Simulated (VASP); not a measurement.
# CdAu (P-6m2) in VASP: further runs, part 2 of 3

VASP 6.6.1. The steps go on from the part before.

### 4 Single point, PBEsol

This run uses another cell than the first one, of 18.77 Å³/atom.

Contents of INCAR:

```
PREC = Accurate
ENCUT = 520
EDIFF = 1E-6
ISMEAR = 0
SIGMA = 0.15
LREAL = F
LASPH = T
NELM = 60
ALGO = Fast
ISIF = 2
LWAVE = F
LCHARG = F
GGA = PS
NBANDS = 18
```

Contents of KPOINTS:

```
Automatic mesh
0
Gamma
  18 18 10
```

Contents of POSCAR:

```
CdAu
1.0
    3.0288123484      0.0000000000      0.0000000000
   -1.5144061742      2.6230284370      0.0000000000
    0.0000000000      0.0000000000      4.7242000000
Cd Au
1 1
Direct
    0.0000000000      0.0000000000      0.0000000000
    0.3333333333      0.6666666667      0.5000000000
```

Potentials or basis: VASP PAW PBE potentials, release 64 (Cd, Au).

Run with:

```bash
$ cat potpaw_PBE.64/Cd/POTCAR potpaw_PBE.64/Au/POTCAR > POTCAR
$ mpirun -np 1 vasp_std > vasp.out
```

OUTCAR:

```text
PREC = Accurate
   ENCUT = 520
   EDIFF = 1E-6
   ISMEAR = 0
   LREAL = F
   LASPH = T
   NELM = 60
   ISIF = 2
   GGA = PS

 ion  position               nearest neighbor table
   1  0.000  0.000  0.000-   2 2.94   2 2.94   2 2.94   2 2.94   2 2.94   2 2.94
   2  0.333  0.667  0.500-   1 2.94   1 2.94   1 2.94   1 2.94   1 2.94   1 2.94

  LATTYP: Found a hexagonal cell.
 ALAT       =     3.0288123484
 C/A-ratio  =     1.5597532817

  Lattice vectors:

 A1 = (   3.0288123484,   0.0000000000,   0.0000000000)
 A2 = (  -1.5144061742,   2.6230284370,   0.0000000000)
 A3 = (   0.0000000000,   0.0000000000,   4.7242000000)

Analysis of symmetry for initial positions (statically):
=====================================================================
 Subroutine PRICEL returns:
 Original cell was already a primitive cell.

 Routine SETGRP: Setting up the symmetry group for a
 hexagonal supercell.

 Subroutine GETGRP returns: Found 12 space group operations
 (whereof 12 operations were pure point group operations)
 out of a pool of 24 trial point group operations.

The static configuration has the point symmetry D_3h.

Analysis of symmetry for dynamics (positions and initial velocities):
=====================================================================
 Subroutine PRICEL returns:
 Original cell was already a primitive cell.

 Routine SETGRP: Setting up the symmetry group for a
 hexagonal supercell.

 Subroutine GETGRP returns: Found 12 space group operations
 (whereof 12 operations were pure point group operations)
 out of a pool of 24 trial point group operations.

The dynamic configuration has the point symmetry D_3h.

 Subroutine INISYM returns: Found 12 space group operations
 (whereof 12 operations are pure point group operations),
 and found     1 'primitive' translations

----------------------------------------------------------------------------------------

                                     Primitive cell

  volume of cell :      37.5322

  direct lattice vectors                    reciprocal lattice vectors
     3.028812348  0.000000000  0.000000000     0.330162415  0.190619359  0.000000000
    -1.514406174  2.623028437  0.000000000     0.000000000  0.381238719  0.000000000
     0.000000000  0.000000000  4.724200000     0.000000000  0.000000000  0.211676051

  length of vectors
     3.028812348  3.028812348  4.724200000     0.381238719  0.381238719  0.211676051

  position of ions in fractional coordinates (direct lattice)
     0.000000000  0.000000000  0.000000000
     0.333333333  0.666666667  0.500000000

  ion indices of the primitive-cell ions
   primitive index   ion index
                 1           1
                 2           2

----------------------------------------------------------------------------------------

 KPOINTS: Automatic mesh

Automatic generation of k-mesh.
 Grid dimensions read from file:
 generate k-points for:   18   18   10

 Generating k-lattice:

  Cartesian coordinates                     Fractional coordinates (reciprocal lattice)
     0.018342356  0.010589964  0.000000000     0.055555556  0.000000000  0.000000000
     0.000000000  0.021179929  0.000000000     0.000000000  0.055555556  0.000000000
     0.000000000  0.000000000  0.021167605     0.000000000  0.000000000  0.100000000

  Length of vectors
     0.021179929  0.021179929  0.021167605

  Shift w.r.t. Gamma in fractional coordinates (k-lattice)
     0.000000000  0.000000000  0.000000000

 Subroutine IBZKPT returns following result:
 ===========================================

 Found    222 irreducible k-points:

 Following reciprocal coordinates:
            Coordinates               Weight
  0.000000  0.000000  0.000000      1.000000
  0.055556  0.000000  0.000000      6.000000
  0.111111  0.000000  0.000000      6.000000
  0.166667 -0.000000  0.000000      6.000000
  0.222222  0.000000  0.000000      6.000000
  0.277778  0.000000  0.000000      6.000000
[... 16 lines left out ...]
  0.333333  0.111111  0.000000     12.000000
  0.388889  0.111111  0.000000     12.000000
 [... further k-points ...]
   k-points           NKPTS =    222   k-points in BZ     NKDIM =    222   number of bands    NBANDS=     18
   number of dos      NEDOS =    301   number of ions     NIONS =      2
   total plane-waves  NPLWV =  20736
   dimension x,y,z NGX =    24 NGY =   24 NGZ =   36
   dimension x,y,z NGXF=    48 NGYF=   48 NGZF=   72
   ions per type =               1   1
   NGX,Y,Z   is equivalent  to a cutoff of  13.17, 13.17, 12.67 a.u.
   NGXF,Y,Z  is equivalent  to a cutoff of  26.35, 26.35, 25.34 a.u.
 SYSTEM =  unknown system
   PREC   = accura    normal or accurate (medium, high low for compatibility)
   ISTART =      0    job   : 0-new  1-cont  2-samecut
   ICHARG =      2    charge: 1-file 2-atom 10-const
   ISPIN  =      1    spin polarized calculation?
   LNONCOLLINEAR =      F non collinear calculations
   LSORBIT =      F    spin-orbit coupling
   LASPH  =      T    aspherical Exc in radial PAW
   ENCUT  =  520.0 eV  38.22 Ry    6.18 a.u.   5.63  5.63  8.78*2*pi/ulx,y,z
   NELM   =     60;   NELMIN=  2; NELMDL= -5     # of ELM steps
   EDIFF  = 0.1E-05   stopping-criterion for ELM
   LREAL  =      F    real-space projection
   EDIFFG = 0.1E-04   stopping-criterion for IOM
   NSW    =      0    number of steps for IOM
   IBRION =     -1    ionic relax: 0-MD 1-quasi-New 2-CG
   NFREE  =      0    steps in history (QN), initial steepest desc. (CG)
   ISIF   =      2    stress and relaxation
   ISYM   =      2    0-nonsym 1-usesym 2-fastsym
   POTIM  = 0.5000    time-step for ionic-motion
   TEBEG  =    0.0;   TEEND  =   0.0 temperature during run
   PSTRESS=    0.0 pullay stress
   NELECT =      23.0000    total number of electrons
   NUPDOWN=      -1.0000    fix difference up-down
   EMIN   =  10.00;   EMAX   =-10.00  energy-range for DOS
   EFERMI =   0.00;   METHOD = LEGACY
   ISMEAR =     0;   SIGMA  =   0.15  broadening in eV -4-tet -1-fermi 0-gaus
   EFERMI_NEDOS =   21; number of points for ismear=-14 and -15
   IALGO  =     68    algorithm
   IMIX   =      4    mixing-type and parameters
     AMIX     =   0.40;   BMIX     =  1.00
     AMIX_MAG =   1.60;   BMIX_MAG =  1.00
  volume/ion in A,a.u.               =      18.77       126.64
  Fermi-wavevector in a.u.,A,eV,Ry     =   1.390538  2.627736 26.308174  1.933596
  Thomas-Fermi vector in A             =   2.514464
   LORBIT       =      0    0 simple, 1 ext, 2 COOP (PROOUT), +10 PAW based schemes
   GGA     = PS    functional components
   LHFCALC =     F    Hartree Fock is set to
   AEXX    =    0.0000 exact exchange contribution
   IVDW    =     0    specifies the selected vdW correction
   LEPSILON=     F    determine dielectric tensor
   LRPA    =     F    only Hartree local field effects (RPA)
 non-spin polarized calculation
 RMM-DIIS sequential band-by-band and
 Gauss-broadening in eV      SIGMA  =   0.15
  energy-cutoff  :      520.00
  volume of cell :       37.53
 maximum number of plane-waves:      1031
 NGX is ok and might be reduce to    24
   NGX = 11   NGY = 11   NGZ = 17

 number of electron      23.0000003 magnetization

 Free energy of the ion-electron system (eV)
  ---------------------------------------------------
  ext. energy  EPLUGINS =         0.00000000
  ---------------------------------------------------
  free energy    TOTEN  =        -5.34252452 eV

  energy without entropy =       -5.33386897  energy(sigma->0) =       -5.33819675

 E-fermi :   5.7956     XC(G=0): -12.1512

 val. band max:        5.7909886879   @ k =   0.4444   0.0556   0.1000
 cond. band min:       5.7978740852   @ k =   0.3889   0.2222   0.3000
 fundamental gap:      0.0068853972
 Fermi energy:         5.7956464548

 k-point     1 :       0.0000    0.0000    0.0000
  band No.  band energies     occupation
      1      -3.7299      2.00000
      2      -3.6659      2.00000
      3      -3.2082      2.00000
      4      -3.2082      2.00000
      5      -2.6442      2.00000
      6      -2.6442      2.00000
[... 10 lines left out ...]
     17      21.7576      0.00000
     18      22.4509      0.00000
[... 463 lines left out ...]
 k-point    24 :       0.3889    0.1111    0.0000
  band No.  band energies     occupation
      1      -3.7764      2.00000
      2      -3.4321      2.00000
      3      -2.9282      2.00000
      4      -2.9269      2.00000
      5      -2.4415      2.00000
      6       0.1021      2.00000
[... 10 lines left out ...]
     17      15.3530      0.00000
     18      19.0677      0.00000

 [... further k-points ...]

------------------------ aborting loop because EDIFF is reached ----------------------------------------

  FORCE on cell =-STRESS in cart. coord.  units (eV):
  Direction    XX          YY          ZZ          XY          YZ          ZX
  --------------------------------------------------------------------------------------
  -------------------------------------------------------------------------------------
  Total       -0.5402170     -0.5402170     -0.9738894      0.0000000      0.0000000     -0.0000000
  in kB      -23.0608441    -23.0608441    -41.5734976      0.0000000      0.0000000     -0.0000000
  external PRESSURE =     -29.2317286 kB  Pullay stress =       0.0000000 kB

 VOLUME and BASIS-vectors are now :
 -----------------------------------------------------------------------------
  energy-cutoff  :      520.00
  volume of cell :       37.53
      direct lattice vectors                 reciprocal lattice vectors
     3.028812348  0.000000000  0.000000000     0.330162415  0.190619359  0.000000000
    -1.514406174  2.623028437  0.000000000     0.000000000  0.381238719  0.000000000
     0.000000000  0.000000000  4.724200000     0.000000000  0.000000000  0.211676051

 POSITION                                       TOTAL-FORCE (eV/Angst)
 -----------------------------------------------------------------------------------
      0.00000      0.00000      0.00000         0.000000      0.000000      0.000000
     -0.00000      1.74869      2.36210         0.000000      0.000000      0.000000
 -----------------------------------------------------------------------------------
    total drift:                                0.000000     -0.000000     -0.000000

  FREE ENERGIE OF THE ION-ELECTRON SYSTEM (eV)
  ---------------------------------------------------
  free  energy   TOTEN  =        -5.3425245229 eV

  energy  without entropy=       -5.3338689727  energy(sigma->0) =       -5.33819675
```

It took 38 s on 1 thread of Intel Xeon 6975P-C (Granite Rapids), shared host; peak memory 0.27 GiB.

What came out:

* Free energy: -5.3425 eV
* Pressure: -2.9 GPa
* Band gap on the k mesh: zero (an odd number of electrons rules out a gap without spin polarisation)

Stress tensor (GPa, compression positive):
```
-2.31  0.00  0.00
 0.00 -2.31  0.00
 0.00  0.00 -4.16
```

Caveat: the PAW data sets were made with another functional, which shifts forces and pressure a little; spin-orbit coupling is left out, which moves the levels of the heavy elements.

### 5 Single point, PBEsol

This run uses another cell than the first one, of 16.17 Å³/atom.

Contents of INCAR:

```
SYSTEM = CdAu
ALGO     = Normal         ! electronic algorithm
EDIFF    = 1E-6           ! SCF threshold, eV
ENCUT    = 540            ! plane-wave cutoff, eV
GGA      = PS             ! functional
GGA_COMPAT= .FALSE.      
ISIF     = 2              ! what is computed and relaxed
ISMEAR   = 0              ! smearing method
LASPH    = .TRUE.         ! aspherical terms in the spheres
LCHARG   = .TRUE.         ! write CHGCAR
LELF     = .TRUE.         ! ELF
LREAL    = .FALSE.        ! projectors in reciprocal space
LVHAR    = .TRUE.       
LWAVE    = .FALSE.        ! write WAVECAR
NBANDS   = 26             ! bands
NELM     = 120            ! most SCF steps
PREC     = Accurate       ! precision mode
SIGMA    = 0.15           ! smearing width, eV
```

Contents of KPOINTS:

```
k-points
0
G
  18 18 10
  0 0 0
```

Contents of POSCAR:

```
CdAu
1.0
    2.9279000000      0.0000000000      0.0000000000
   -1.4639500000      2.5356357797      0.0000000000
    0.0000000000      0.0000000000      4.3561000000
Cd Au
1 1
Direct
    0.0000000000      0.0000000000      0.0000000000
    0.3333333333      0.6666666667      0.5000000000
```

Potentials or basis: VASP PAW PBE potentials, release 64 (Cd_sv_GW, Au_sv_GW).

Run with:

```bash
$ cat potpaw_PBE.64/Cd_sv_GW/POTCAR potpaw_PBE.64/Au_sv_GW/POTCAR > POTCAR
$ mpirun -np 1 vasp_std > vasp.out
```

Run time: 2.1 min. Hardware: 1 thread of AMD EPYC 9R45 (Zen 5), shared host; peak memory 0.33 GiB.

The run converged. Its results:

| Property | Result |
| --- | --- |
| Free energy | -4.5871 eV |
| Pressure | 19.0 GPa |
| Band gap on the k mesh | zero (an odd number of electrons rules out a gap without spin polarisation) |

Stress tensor (GPa, compression positive):
```
16.90  0.00  0.00
 0.00 16.90  0.00
 0.00  0.00 23.25
```

Levels at points of the mesh, in eV from the Fermi level:
| k point | band 18 | band 19 | band 20 | band 21 | band 22 | band 23 |
| --- | --- | --- | --- | --- | --- | --- |
| (0.00, 0.00, 0.00) | -3.76 | -3.76 | -1.72 | 2.81 | 13.15 | 15.24 |
| (0.50, 0.00, 0.00) | -2.68 | -2.59 | -0.21 | 5.49 | 5.94 | 7.65 |
| (0.00, 0.00, 0.50) | -4.88 | -3.80 | -3.80 | 11.01 | 12.46 | 13.50 |
| (0.50, 0.00, 0.50) | -2.67 | -1.91 | -0.92 | 2.15 | 2.66 | 11.30 |

Caveat: the cell stands under pressure; the PAW data sets were made with another functional, which shifts forces and pressure a little; spin-orbit coupling is left out, which moves the levels of the heavy elements.

(Part 2 of 3 ends here.)
